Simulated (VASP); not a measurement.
# Sn3Bi (I4mm) in VASP: single point with PBEsol

Aim: the single point of Sn3Bi with PBEsol.

Everything below comes from runs of VASP 6.6.1. Logs are shortened: lines on timing, memory, paths and dates and some standing lists are left out, and cuts for length are marked.

## 1. The cell of the first run

It takes space group I4mm (No. 107, tetragonal). Conventional cell: a = 5.370 Å, b = 5.370 Å, c = 7.594 Å, α = 90.00°, β = 90.00°, γ = 90.00°. Within 4.3 Å of Sn (site symmetry 4mm) lie 8 Sn at 3.27 to 3.31 Å and 6 Bi at 3.76 to 3.83 Å. Sn (site symmetry 2mm) has 10 Sn at 3.27 to 3.80 Å and 4 Bi at 3.29 Å within 4.3 Å. Bi (site symmetry 4mm) has 14 Sn at 3.29 to 3.83 Å within 4.3 Å.

## 2. Single point, PBEsol (atom 1 (Sn) moved -0.033 Å towards its neighbour atom 4 (Bi) at 3.797 Å)

Contents of INCAR:

```
  ALGO = Fast
  EDIFF = 1E-6
  ENCUT = 520
  GGA = PS
  ISIF = 2
  ISMEAR = 0
  LASPH = T
  LCHARG = F
  LREAL = F
  LWAVE = F
  NBANDS = 36
  NELM = 100
  PREC = Accurate
  SIGMA = 0.15
```

Contents of KPOINTS:

```
k-points
0
Gamma
  12 12 12
```

Contents of POSCAR:

```
Sn3Bi
1.0
    0.0000000000      3.7972355071      3.7972355071
    3.7972355071      0.0000000000      3.7972355071
    3.7972355071      3.7972355071      0.0000000000
Sn Bi
3 1
Direct
    0.0043847689      0.0043847689     -0.0043847689
    0.2500000000      0.2500000000      0.2500000000
    0.7500000000      0.7500000000      0.7500000000
    0.5000000000      0.5000000000      0.5000000000
```

Potentials or basis: VASP PAW PBE potentials, release 64 (Sn_d, Bi_d).

Started as:

```sh
> cat potpaw_PBE.64/Sn_d/POTCAR potpaw_PBE.64/Bi_d/POTCAR > POTCAR
> mpirun -np 1 vasp_std > vasp.out
```

OUTCAR:

```text
EDIFF = 1E-6
   ENCUT = 520
   GGA = PS
   ISIF = 2
   ISMEAR = 0
   LASPH = T
   LREAL = F
   NELM = 100
   PREC = Accurate

 ion  position               nearest neighbor table
   1  0.004  0.004  0.996-   3 3.27   3 3.27   2 3.27   2 3.27   3 3.31   3 3.31   2 3.31   2 3.31
                             4 3.76   4 3.80   4 3.80   4 3.80   4 3.80   4 3.83
   2  0.250  0.250  0.250-   1 3.27   1 3.27   4 3.29   4 3.29   4 3.29   4 3.29   1 3.31   1 3.31

   3  0.750  0.750  0.750-   1 3.27   1 3.27   4 3.29   4 3.29   4 3.29   4 3.29   1 3.31   1 3.31

   4  0.500  0.500  0.500-   2 3.29   2 3.29   2 3.29   2 3.29   3 3.29   3 3.29   3 3.29   3 3.29
                             1 3.76   1 3.80   1 3.80   1 3.80   1 3.80   1 3.83

  LATTYP: Found a face centered cubic cell.
 ALAT       =     7.5944710142

  Lattice vectors:

 A1 = (   0.0000000000,   3.7972355071,   3.7972355071)
 A2 = (   3.7972355071,   0.0000000000,   3.7972355071)
 A3 = (   3.7972355071,   3.7972355071,   0.0000000000)

Analysis of symmetry for initial positions (statically):
=====================================================================
 Subroutine PRICEL returns:
 Original cell was already a primitive cell.

 Routine SETGRP: Setting up the symmetry group for a
 face centered cubic supercell.

 Subroutine GETGRP returns: Found  8 space group operations
 (whereof  8 operations were pure point group operations)
 out of a pool of 48 trial point group operations.

The static configuration has the point symmetry C_4v.

Analysis of symmetry for dynamics (positions and initial velocities):
=====================================================================
 Subroutine PRICEL returns:
 Original cell was already a primitive cell.

 Routine SETGRP: Setting up the symmetry group for a
 face centered cubic supercell.

 Subroutine GETGRP returns: Found  8 space group operations
 (whereof  8 operations were pure point group operations)
 out of a pool of 48 trial point group operations.

The dynamic configuration has the point symmetry C_4v.

 Subroutine INISYM returns: Found  8 space group operations
 (whereof  8 operations are pure point group operations),
 and found     1 'primitive' translations

----------------------------------------------------------------------------------------

                                     Primitive cell

  volume of cell :     109.5047

  direct lattice vectors                    reciprocal lattice vectors
     0.000000000  3.797235507  3.797235507    -0.131674740  0.131674740  0.131674740
     3.797235507  0.000000000  3.797235507     0.131674740 -0.131674740  0.131674740
     3.797235507  3.797235507  0.000000000     0.131674740  0.131674740 -0.131674740

  length of vectors
     5.370101954  5.370101954  5.370101954     0.228067341  0.228067341  0.228067341

  position of ions in fractional coordinates (direct lattice)
     0.004384769  0.004384769  0.995615231
     0.250000000  0.250000000  0.250000000
     0.750000000  0.750000000  0.750000000
     0.500000000  0.500000000  0.500000000

  ion indices of the primitive-cell ions
   primitive index   ion index
                 1           1
                 2           2
                 3           3
                 4           4

----------------------------------------------------------------------------------------

 KPOINTS: k-points

Automatic generation of k-mesh.
 Grid dimensions read from file:
 generate k-points for:   12   12   12

 Generating k-lattice:

  Cartesian coordinates                     Fractional coordinates (reciprocal lattice)
    -0.010972895  0.010972895  0.010972895     0.083333333  0.000000000  0.000000000
     0.010972895 -0.010972895  0.010972895     0.000000000  0.083333333  0.000000000
     0.010972895  0.010972895 -0.010972895     0.000000000  0.000000000  0.083333333

  Length of vectors
     0.019005612  0.019005612  0.019005612

  Shift w.r.t. Gamma in fractional coordinates (k-lattice)
     0.000000000  0.000000000  0.000000000

 Subroutine IBZKPT returns following result:
 ===========================================

 Found    163 irreducible k-points:

 Following reciprocal coordinates:
            Coordinates               Weight
  0.000000  0.000000  0.000000      1.000000
  0.083333  0.000000  0.000000      8.000000
  0.166667  0.000000  0.000000      8.000000
  0.250000  0.000000  0.000000      8.000000
  0.333333  0.000000  0.000000      8.000000
  0.416667  0.000000  0.000000      8.000000
[... 16 lines left out ...]
  0.000000 -0.333333  0.083333     16.000000
 -0.250000  0.083333  0.000000      8.000000
 [... further k-points ...]
   k-points           NKPTS =    163   k-points in BZ     NKDIM =    163   number of bands    NBANDS=     36
   number of dos      NEDOS =    301   number of ions     NIONS =      4
   total plane-waves  NPLWV =  64000
   dimension x,y,z NGX =    40 NGY =   40 NGZ =   40
   dimension x,y,z NGXF=    80 NGYF=   80 NGZF=   80
   ions per type =               3   1
   NGX,Y,Z   is equivalent  to a cutoff of  12.38, 12.38, 12.38 a.u.
   NGXF,Y,Z  is equivalent  to a cutoff of  24.77, 24.77, 24.77 a.u.
 SYSTEM =  unknown system
   PREC   = accura    normal or accurate (medium, high low for compatibility)
   ISTART =      0    job   : 0-new  1-cont  2-samecut
   ICHARG =      2    charge: 1-file 2-atom 10-const
   ISPIN  =      1    spin polarized calculation?
   LNONCOLLINEAR =      F non collinear calculations
   LSORBIT =      F    spin-orbit coupling
   LASPH  =      T    aspherical Exc in radial PAW
   ENCUT  =  520.0 eV  38.22 Ry    6.18 a.u.   9.98  9.98  9.98*2*pi/ulx,y,z
   NELM   =    100;   NELMIN=  2; NELMDL= -5     # of ELM steps
   EDIFF  = 0.1E-05   stopping-criterion for ELM
   LREAL  =      F    real-space projection
   EDIFFG = 0.1E-04   stopping-criterion for IOM
   NSW    =      0    number of steps for IOM
   IBRION =     -1    ionic relax: 0-MD 1-quasi-New 2-CG
   NFREE  =      0    steps in history (QN), initial steepest desc. (CG)
   ISIF   =      2    stress and relaxation
   ISYM   =      2    0-nonsym 1-usesym 2-fastsym
   POTIM  = 0.5000    time-step for ionic-motion
   TEBEG  =    0.0;   TEEND  =   0.0 temperature during run
   PSTRESS=    0.0 pullay stress
   NELECT =      57.0000    total number of electrons
   NUPDOWN=      -1.0000    fix difference up-down
   EMIN   =  10.00;   EMAX   =-10.00  energy-range for DOS
   EFERMI =   0.00;   METHOD = LEGACY
   ISMEAR =     0;   SIGMA  =   0.15  broadening in eV -4-tet -1-fermi 0-gaus
   EFERMI_NEDOS =   21; number of points for ismear=-14 and -15
   IALGO  =     68    algorithm
   IMIX   =      4    mixing-type and parameters
     AMIX     =   0.40;   BMIX     =  1.00
     AMIX_MAG =   1.60;   BMIX_MAG =  1.00
  volume/ion in A,a.u.               =      27.38       184.74
  Fermi-wavevector in a.u.,A,eV,Ry     =   1.316908  2.488596 23.595875  1.734248
  Thomas-Fermi vector in A             =   2.446987
   LORBIT       =      0    0 simple, 1 ext, 2 COOP (PROOUT), +10 PAW based schemes
   GGA     = PS    functional components
   LHFCALC =     F    Hartree Fock is set to
   AEXX    =    0.0000 exact exchange contribution
   IVDW    =     0    specifies the selected vdW correction
   LEPSILON=     F    determine dielectric tensor
   LRPA    =     F    only Hartree local field effects (RPA)
 non-spin polarized calculation
 RMM-DIIS sequential band-by-band and
 Gauss-broadening in eV      SIGMA  =   0.15
  energy-cutoff  :      520.00
  volume of cell :      109.50
 maximum number of plane-waves:      2996
   NGX = 19   NGY = 19   NGZ = 19

 number of electron      56.9999986 magnetization

 Free energy of the ion-electron system (eV)
  ---------------------------------------------------
  ext. energy  EPLUGINS =         0.00000000
  ---------------------------------------------------
  free energy    TOTEN  =       -16.89352895 eV

  energy without entropy =      -16.86740783  energy(sigma->0) =      -16.88046839

 E-fermi :   8.1736     XC(G=0): -10.6216

 val. band max:        8.1708551654   @ k =  -0.4167   0.3333   0.0833
 cond. band min:       8.1782253570   @ k =   0.0000   0.1667   0.0833
 fundamental gap:      0.0073701916
 Fermi energy:         8.1736312599

 k-point     1 :       0.0000    0.0000    0.0000
  band No.  band energies     occupation
      1     -14.6303      2.00000
      2     -14.6303      2.00000
      3     -14.6303      2.00000
      4     -14.6161      2.00000
      5     -14.6160      2.00000
      6     -13.2037      2.00000
[... 28 lines left out ...]
     35      11.9708      0.00000
     36      15.6959      0.00000

 k-point     2 :       0.0833    0.0000    0.0000
  band No.  band energies     occupation
      1     -14.6304      2.00000
      2     -14.6304      2.00000
      3     -14.6303      2.00000
      4     -14.6159      2.00000
      5     -14.6159      2.00000
      6     -13.2060      2.00000
[... 28 lines left out ...]
     35      12.1930      0.00000
     36      15.4359      0.00000

 k-point     3 :       0.1667    0.0000    0.0000
  band No.  band energies     occupation
      1     -14.6305      2.00000
      2     -14.6305      2.00000
      3     -14.6301      2.00000
      4     -14.6154      2.00000
      5     -14.6154      2.00000
      6     -13.2111      2.00000
[... 28 lines left out ...]
     35      12.7961      0.00000
     36      13.9419      0.00000

 k-point     4 :       0.2500    0.0000    0.0000
  band No.  band energies     occupation
      1     -14.6307      2.00000
      2     -14.6306      2.00000
      3     -14.6299      2.00000
      4     -14.6147      2.00000
      5     -14.6147      2.00000
      6     -13.2166      2.00000
[... 28 lines left out ...]
     35      13.6596      0.00000
     36      13.6610      0.00000

 k-point     5 :       0.3333    0.0000    0.0000
  band No.  band energies     occupation
      1     -14.6308      2.00000
      2     -14.6308      2.00000
      3     -14.6297      2.00000
      4     -14.6141      2.00000
      5     -14.6140      2.00000
      6     -13.2218      2.00000
[... 655 lines left out ...]
 k-point    22 :      -0.3333    0.0833    0.0000
  band No.  band energies     occupation
      1     -14.6309      2.00000
      2     -14.6308      2.00000
      3     -14.6297      2.00000
      4     -14.6139      2.00000
      5     -14.6137      2.00000
      6     -13.2251      2.00000
[... 28 lines left out ...]
     35      12.6614      0.00000
     36      13.4496      0.00000

 k-point    23 :       0.0000   -0.3333    0.0833
  band No.  band energies     occupation
      1     -14.6309      2.00000
      2     -14.6308      2.00000
      3     -14.6297      2.00000
      4     -14.6139      2.00000
      5     -14.6138      2.00000
      6     -13.2249      2.00000
[... 28 lines left out ...]
     35      12.6596      0.00000
     36      13.4482      0.00000

 k-point    24 :      -0.2500    0.0833    0.0000
  band No.  band energies     occupation
      1     -14.6308      2.00000
      2     -14.6307      2.00000
      3     -14.6299      2.00000
      4     -14.6145      2.00000
      5     -14.6143      2.00000
      6     -13.2225      2.00000
[... 28 lines left out ...]
     35      13.6385      0.00000
     36      13.8382      0.00000

 [... further k-points ...]

------------------------ aborting loop because EDIFF is reached ----------------------------------------

  FORCE on cell =-STRESS in cart. coord.  units (eV):
  Direction    XX          YY          ZZ          XY          YZ          ZX
  --------------------------------------------------------------------------------------
  -------------------------------------------------------------------------------------
  Total       -0.1639236     -0.1639236     -0.1691799      0.0000000      0.0000000     -0.0000000
  in kB       -2.3983878     -2.3983878     -2.4752932      0.0000000      0.0000000     -0.0000000
  external PRESSURE =      -2.4240229 kB  Pullay stress =       0.0000000 kB

 VOLUME and BASIS-vectors are now :
 -----------------------------------------------------------------------------
  energy-cutoff  :      520.00
  volume of cell :      109.50
      direct lattice vectors                 reciprocal lattice vectors
     0.000000000  3.797235507  3.797235507    -0.131674740  0.131674740  0.131674740
     3.797235507  0.000000000  3.797235507     0.131674740 -0.131674740  0.131674740
     3.797235507  3.797235507  0.000000000     0.131674740  0.131674740 -0.131674740

 POSITION                                       TOTAL-FORCE (eV/Angst)
 -----------------------------------------------------------------------------------
      3.79724      3.79724      0.03330         0.000000      0.000000     -0.058970
      1.89862      1.89862      1.89862         0.000000      0.000000      0.023583
      5.69585      5.69585      5.69585        -0.000000     -0.000000      0.023583
      3.79724      3.79724      3.79724         0.000000      0.000000      0.011803
 -----------------------------------------------------------------------------------
    total drift:                                0.000000      0.000000      0.000315

  FREE ENERGIE OF THE ION-ELECTRON SYSTEM (eV)
  ---------------------------------------------------
  free  energy   TOTEN  =       -16.8935289515 eV

  energy  without entropy=      -16.8674078315  energy(sigma->0) =      -16.88046839
```

Run time: 8.8 min. Hardware: 1 thread of Oxide Virtual Turin-like, shared host; peak memory 0.6 GiB.

What came out:

```
Free energy   : -16.8935 eV
Pressure      : -0.2 GPa
Largest force : 0.059 eV/Å
```

Forces on the atoms (eV/Å):
```
Sn   0.000  0.000 -0.059
Sn   0.000  0.000  0.024
Sn   0.000  0.000  0.024
Bi   0.000  0.000  0.012
```

Caveat: the cell differs from its parent crystal (atom 1 (Sn) moved -0.033 Å towards its neighbour atom 4 (Bi) at 3.797 Å); the PAW data sets were made with another functional, which shifts forces and pressure a little; spin-orbit coupling is left out, which moves the levels of the heavy elements.
